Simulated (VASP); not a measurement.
# CaSe (Fm-3m) in VASP: single point with PBE

Aim: the single point of CaSe with PBE.

Program: VASP 6.6.1. These are calculated values, not measurements. Logs are shortened: lines on timing, memory, paths and dates and some standing lists are left out, and cuts for length are marked.

### Step 1. The cell of the first run

Symmetry: Fm-3m, No. 225, cubic system. The conventional cell has a = 5.912 Å, b = 5.912 Å, c = 5.912 Å, α = 90.00°, β = 90.00°, γ = 90.00°. Se (site symmetry m-3m) has 6 Ca at 2.96 Å within 3.9 Å. Ca (site symmetry m-3m) has 6 Se at 2.96 Å within 3.9 Å.

### Step 2. Single point, PBE

Contents of INCAR:

```
  PREC = Accurate
  ENCUT = 520
  EDIFF = 1E-7
  ISMEAR = 0
  SIGMA = 0.01
  LREAL = False
  LASPH = True
  NELM = 100
  ALGO = Normal
  ISIF = 2
  LWAVE = False
  LCHARG = False
  GGA = PE
  NBANDS = 15
```

Contents of KPOINTS:

```
Automatic mesh
0
Gamma
  7 7 7
```

Contents of POSCAR:

```
CaSe
1.0
    0.0000000000      2.9560000000      2.9560000000
    2.9560000000      0.0000000000      2.9560000000
    2.9560000000      2.9560000000      0.0000000000
Se Ca
1 1
Direct
    0.5000000000      0.5000000000      0.5000000000
    0.0000000000      0.0000000000      0.0000000000
```

Potentials or basis: VASP PAW PBE potentials, release 64 (Se, Ca_sv).

Command:

```
$ cat potpaw_PBE.64/Se/POTCAR potpaw_PBE.64/Ca_sv/POTCAR > POTCAR
$ mpirun -np 1 vasp_std > vasp.out
```

OUTCAR:

```text
PREC = Accurate
   ENCUT = 520
   EDIFF = 1E-7
   ISMEAR = 0
   LREAL = False
   LASPH = True
   NELM = 100
   ISIF = 2
   GGA = PE

 ion  position               nearest neighbor table
   1  0.500  0.500  0.500-   2 2.96   2 2.96   2 2.96   2 2.96   2 2.96   2 2.96
   2  0.000  0.000  0.000-   1 2.96   1 2.96   1 2.96   1 2.96   1 2.96   1 2.96

  LATTYP: Found a face centered cubic cell.
 ALAT       =     5.9120000000

  Lattice vectors:

 A1 = (   0.0000000000,   2.9560000000,   2.9560000000)
 A2 = (   2.9560000000,   0.0000000000,   2.9560000000)
 A3 = (   2.9560000000,   2.9560000000,   0.0000000000)

Analysis of symmetry for initial positions (statically):
=====================================================================
 Subroutine PRICEL returns:
 Original cell was already a primitive cell.

 Routine SETGRP: Setting up the symmetry group for a
 face centered cubic supercell.

 Subroutine GETGRP returns: Found 48 space group operations
 (whereof 48 operations were pure point group operations)
 out of a pool of 48 trial point group operations.

The static configuration has the point symmetry O_h .

Analysis of symmetry for dynamics (positions and initial velocities):
=====================================================================
 Subroutine PRICEL returns:
 Original cell was already a primitive cell.

 Routine SETGRP: Setting up the symmetry group for a
 face centered cubic supercell.

 Subroutine GETGRP returns: Found 48 space group operations
 (whereof 48 operations were pure point group operations)
 out of a pool of 48 trial point group operations.

The dynamic configuration has the point symmetry O_h .

 Subroutine INISYM returns: Found 48 space group operations
 (whereof 48 operations are pure point group operations),
 and found     1 'primitive' translations

----------------------------------------------------------------------------------------

                                     Primitive cell

  volume of cell :      51.6587

  direct lattice vectors                    reciprocal lattice vectors
     0.000000000  2.956000000  2.956000000    -0.169147497  0.169147497  0.169147497
     2.956000000  0.000000000  2.956000000     0.169147497 -0.169147497  0.169147497
     2.956000000  2.956000000  0.000000000     0.169147497  0.169147497 -0.169147497

  length of vectors
     4.180415290  4.180415290  4.180415290     0.292972058  0.292972058  0.292972058

  position of ions in fractional coordinates (direct lattice)
     0.500000000  0.500000000  0.500000000
     0.000000000  0.000000000  0.000000000

  ion indices of the primitive-cell ions
   primitive index   ion index
                 1           1
                 2           2

----------------------------------------------------------------------------------------

 KPOINTS: Automatic mesh

Automatic generation of k-mesh.
 Grid dimensions read from file:
 generate k-points for:    7    7    7

 Generating k-lattice:

  Cartesian coordinates                     Fractional coordinates (reciprocal lattice)
    -0.024163928  0.024163928  0.024163928     0.142857143  0.000000000  0.000000000
     0.024163928 -0.024163928  0.024163928     0.000000000  0.142857143  0.000000000
     0.024163928  0.024163928 -0.024163928     0.000000000  0.000000000  0.142857143

  Length of vectors
     0.041853151  0.041853151  0.041853151

  Shift w.r.t. Gamma in fractional coordinates (k-lattice)
     0.000000000  0.000000000  0.000000000

 Subroutine IBZKPT returns following result:
 ===========================================

 Found     20 irreducible k-points:

 Following reciprocal coordinates:
            Coordinates               Weight
  0.000000  0.000000  0.000000      1.000000
  0.142857  0.000000  0.000000      8.000000
  0.285714  0.000000  0.000000      8.000000
  0.428571  0.000000  0.000000      8.000000
  0.142857  0.142857  0.000000      6.000000
  0.285714  0.142857  0.000000     24.000000
[... 12 lines left out ...]
 -0.428571  0.428571  0.142857     24.000000
 -0.285714  0.428571  0.142857     24.000000
   k-points           NKPTS =     20   k-points in BZ     NKDIM =     20   number of bands    NBANDS=     15
   number of dos      NEDOS =    301   number of ions     NIONS =      2
   total plane-waves  NPLWV =  32768
   dimension x,y,z NGX =    32 NGY =   32 NGZ =   32
   dimension x,y,z NGXF=    64 NGYF=   64 NGZF=   64
   ions per type =               1   1
   NGX,Y,Z   is equivalent  to a cutoff of  12.73, 12.73, 12.73 a.u.
   NGXF,Y,Z  is equivalent  to a cutoff of  25.45, 25.45, 25.45 a.u.
 SYSTEM =  unknown system
   PREC   = accura    normal or accurate (medium, high low for compatibility)
   ISTART =      0    job   : 0-new  1-cont  2-samecut
   ICHARG =      2    charge: 1-file 2-atom 10-const
   ISPIN  =      1    spin polarized calculation?
   LNONCOLLINEAR =      F non collinear calculations
   LSORBIT =      F    spin-orbit coupling
   LASPH  =      T    aspherical Exc in radial PAW
   ENCUT  =  520.0 eV  38.22 Ry    6.18 a.u.   7.77  7.77  7.77*2*pi/ulx,y,z
   NELM   =    100;   NELMIN=  2; NELMDL= -5     # of ELM steps
   EDIFF  = 0.1E-06   stopping-criterion for ELM
   LREAL  =      F    real-space projection
   EDIFFG = 0.1E-05   stopping-criterion for IOM
   NSW    =      0    number of steps for IOM
   IBRION =     -1    ionic relax: 0-MD 1-quasi-New 2-CG
   NFREE  =      0    steps in history (QN), initial steepest desc. (CG)
   ISIF   =      2    stress and relaxation
   ISYM   =      2    0-nonsym 1-usesym 2-fastsym
   POTIM  = 0.5000    time-step for ionic-motion
   TEBEG  =    0.0;   TEEND  =   0.0 temperature during run
   PSTRESS=    0.0 pullay stress
   NELECT =      16.0000    total number of electrons
   NUPDOWN=      -1.0000    fix difference up-down
   EMIN   =  10.00;   EMAX   =-10.00  energy-range for DOS
   EFERMI =   0.00;   METHOD = LEGACY
   ISMEAR =     0;   SIGMA  =   0.01  broadening in eV -4-tet -1-fermi 0-gaus
   EFERMI_NEDOS =   21; number of points for ismear=-14 and -15
   IALGO  =     38    algorithm
   IMIX   =      4    mixing-type and parameters
     AMIX     =   0.40;   BMIX     =  1.00
     AMIX_MAG =   1.60;   BMIX_MAG =  1.00
  volume/ion in A,a.u.               =      25.83       174.30
  Fermi-wavevector in a.u.,A,eV,Ry     =   1.107645  2.093145 16.692666  1.226876
  Thomas-Fermi vector in A             =   2.244161
   LORBIT       =      0    0 simple, 1 ext, 2 COOP (PROOUT), +10 PAW based schemes
   GGA     = PE    functional components
   LHFCALC =     F    Hartree Fock is set to
   AEXX    =    0.0000 exact exchange contribution
   IVDW    =     0    specifies the selected vdW correction
   LEPSILON=     F    determine dielectric tensor
   LRPA    =     F    only Hartree local field effects (RPA)
 non-spin polarized calculation
 Gauss-broadening in eV      SIGMA  =   0.01
  energy-cutoff  :      520.00
  volume of cell :       51.66
 maximum number of plane-waves:      1411
   NGX = 15   NGY = 15   NGZ = 15

 number of electron      15.9999998 magnetization

 Free energy of the ion-electron system (eV)
  ---------------------------------------------------
  ext. energy  EPLUGINS =         0.00000000
  ---------------------------------------------------
  free energy    TOTEN  =        -9.47979513 eV

  energy without entropy =       -9.47979513  energy(sigma->0) =       -9.47979513

 E-fermi :   2.5156     XC(G=0):  -9.1622

 val. band max:        2.4583303737   @ k =   0.0000   0.0000   0.0000
 cond. band min:       4.5393471887   @ k =   0.4286   0.4286   0.0000
 fundamental gap:      2.0810168150
 Fermi energy:         2.5156290246

 k-point     1 :       0.0000    0.0000    0.0000
  band No.  band energies     occupation
      1     -37.2862      2.00000
      2     -18.2805      2.00000
      3     -18.2805      2.00000
      4     -18.2805      2.00000
      5      -9.3463      2.00000
      6       2.4583      2.00000
      7       2.4583      2.00000
      8       2.4583      2.00000
      9       5.8088      0.00000
     10       6.1637      0.00000
     11       6.1637      0.00000
     12       6.1637      0.00000
     13       6.7343      0.00000
     14       6.7343      0.00000
     15      12.1746      0.00000

 k-point     2 :       0.1429    0.0000    0.0000
  band No.  band energies     occupation
      1     -37.2849      2.00000
      2     -18.3027      2.00000
      3     -18.2819      2.00000
      4     -18.2819      2.00000
      5      -9.2259      2.00000
      6       1.5133      2.00000
      7       2.1552      2.00000
      8       2.1552      2.00000
      9       6.0784      0.00000
     10       6.4346      0.00000
     11       6.4346      0.00000
     12       6.9918      0.00000
     13       7.2587      0.00000
     14       7.2587      0.00000
     15      12.3328      0.00000

 k-point     3 :       0.2857    0.0000    0.0000
  band No.  band energies     occupation
      1     -37.2820      2.00000
      2     -18.3517      2.00000
      3     -18.2852      2.00000
      4     -18.2852      2.00000
      5      -8.9378      2.00000
      6       0.1369      2.00000
      7       1.6320      2.00000
      8       1.6320      2.00000
      9       6.2621      0.00000
     10       7.0820      0.00000
     11       7.0820      0.00000
     12       8.4593      0.00000
     13       8.4621      0.00000
     14       8.4621      0.00000
     15      11.7966      0.00000
[... 271 lines left out ...]
 k-point    19 :      -0.4286    0.4286    0.1429
  band No.  band energies     occupation
      1     -37.2775      2.00000
      2     -18.3559      2.00000
      3     -18.3213      2.00000
      4     -18.3132      2.00000
      5      -8.7181      2.00000
      6       0.0283      2.00000
      7       1.0374      2.00000
      8       1.1194      2.00000
      9       5.5338      0.00000
     10       7.6219      0.00000
     11       7.9950      0.00000
     12       8.4755      0.00000
     13       8.5227      0.00000
     14       8.9915      0.00000
     15      11.7138      0.00000

 k-point    20 :      -0.2857    0.4286    0.1429
  band No.  band energies     occupation
      1     -37.2773      2.00000
      2     -18.3431      2.00000
      3     -18.3420      2.00000
      4     -18.3105      2.00000
      5      -8.6738      2.00000
      6       0.3144      2.00000
      7       0.3700      2.00000
      8       1.0572      2.00000
      9       6.4361      0.00000
     10       7.3362      0.00000
     11       7.9085      0.00000
     12       8.2891      0.00000
     13       8.4399      0.00000
     14      10.3478      0.00000
     15      11.6227      0.00000

------------------------ aborting loop because EDIFF is reached ----------------------------------------

  FORCE on cell =-STRESS in cart. coord.  units (eV):
  Direction    XX          YY          ZZ          XY          YZ          ZX
  --------------------------------------------------------------------------------------
  -------------------------------------------------------------------------------------
  Total        0.4347913      0.4347913      0.4347913      0.0000000      0.0000000     -0.0000000
  in kB       13.4849123     13.4849123     13.4849123      0.0000000      0.0000000     -0.0000000
  external PRESSURE =      13.4849123 kB  Pullay stress =       0.0000000 kB

 VOLUME and BASIS-vectors are now :
 -----------------------------------------------------------------------------
  energy-cutoff  :      520.00
  volume of cell :       51.66
      direct lattice vectors                 reciprocal lattice vectors
     0.000000000  2.956000000  2.956000000    -0.169147497  0.169147497  0.169147497
     2.956000000  0.000000000  2.956000000     0.169147497 -0.169147497  0.169147497
     2.956000000  2.956000000  0.000000000     0.169147497  0.169147497 -0.169147497

 POSITION                                       TOTAL-FORCE (eV/Angst)
 -----------------------------------------------------------------------------------
      2.95600      2.95600      2.95600         0.000000      0.000000     -0.000000
      0.00000      0.00000      0.00000        -0.000000     -0.000000      0.000000
 -----------------------------------------------------------------------------------
    total drift:                                0.000000     -0.000000     -0.000000

  FREE ENERGIE OF THE ION-ELECTRON SYSTEM (eV)
  ---------------------------------------------------
  free  energy   TOTEN  =        -9.4797951282 eV

  energy  without entropy=       -9.4797951282  energy(sigma->0) =       -9.47979513
```

Run time: 16 s. Hardware: 1 thread of Intel Xeon 8259CL, shared host; peak memory 0.18 GiB.

Results:

| Item | Value |
| --- | --- |
| Free energy | -9.4798 eV |
| Pressure | 1.3 GPa |
| Band gap on the k mesh | 2.08 eV (least direct gap 2.99 eV) |

Caveat: an odd mesh through Γ misses points on the zone boundary, where band edges can lie. Expect the measured gap to be larger: semilocal functionals such as PBE lack the derivative discontinuity.
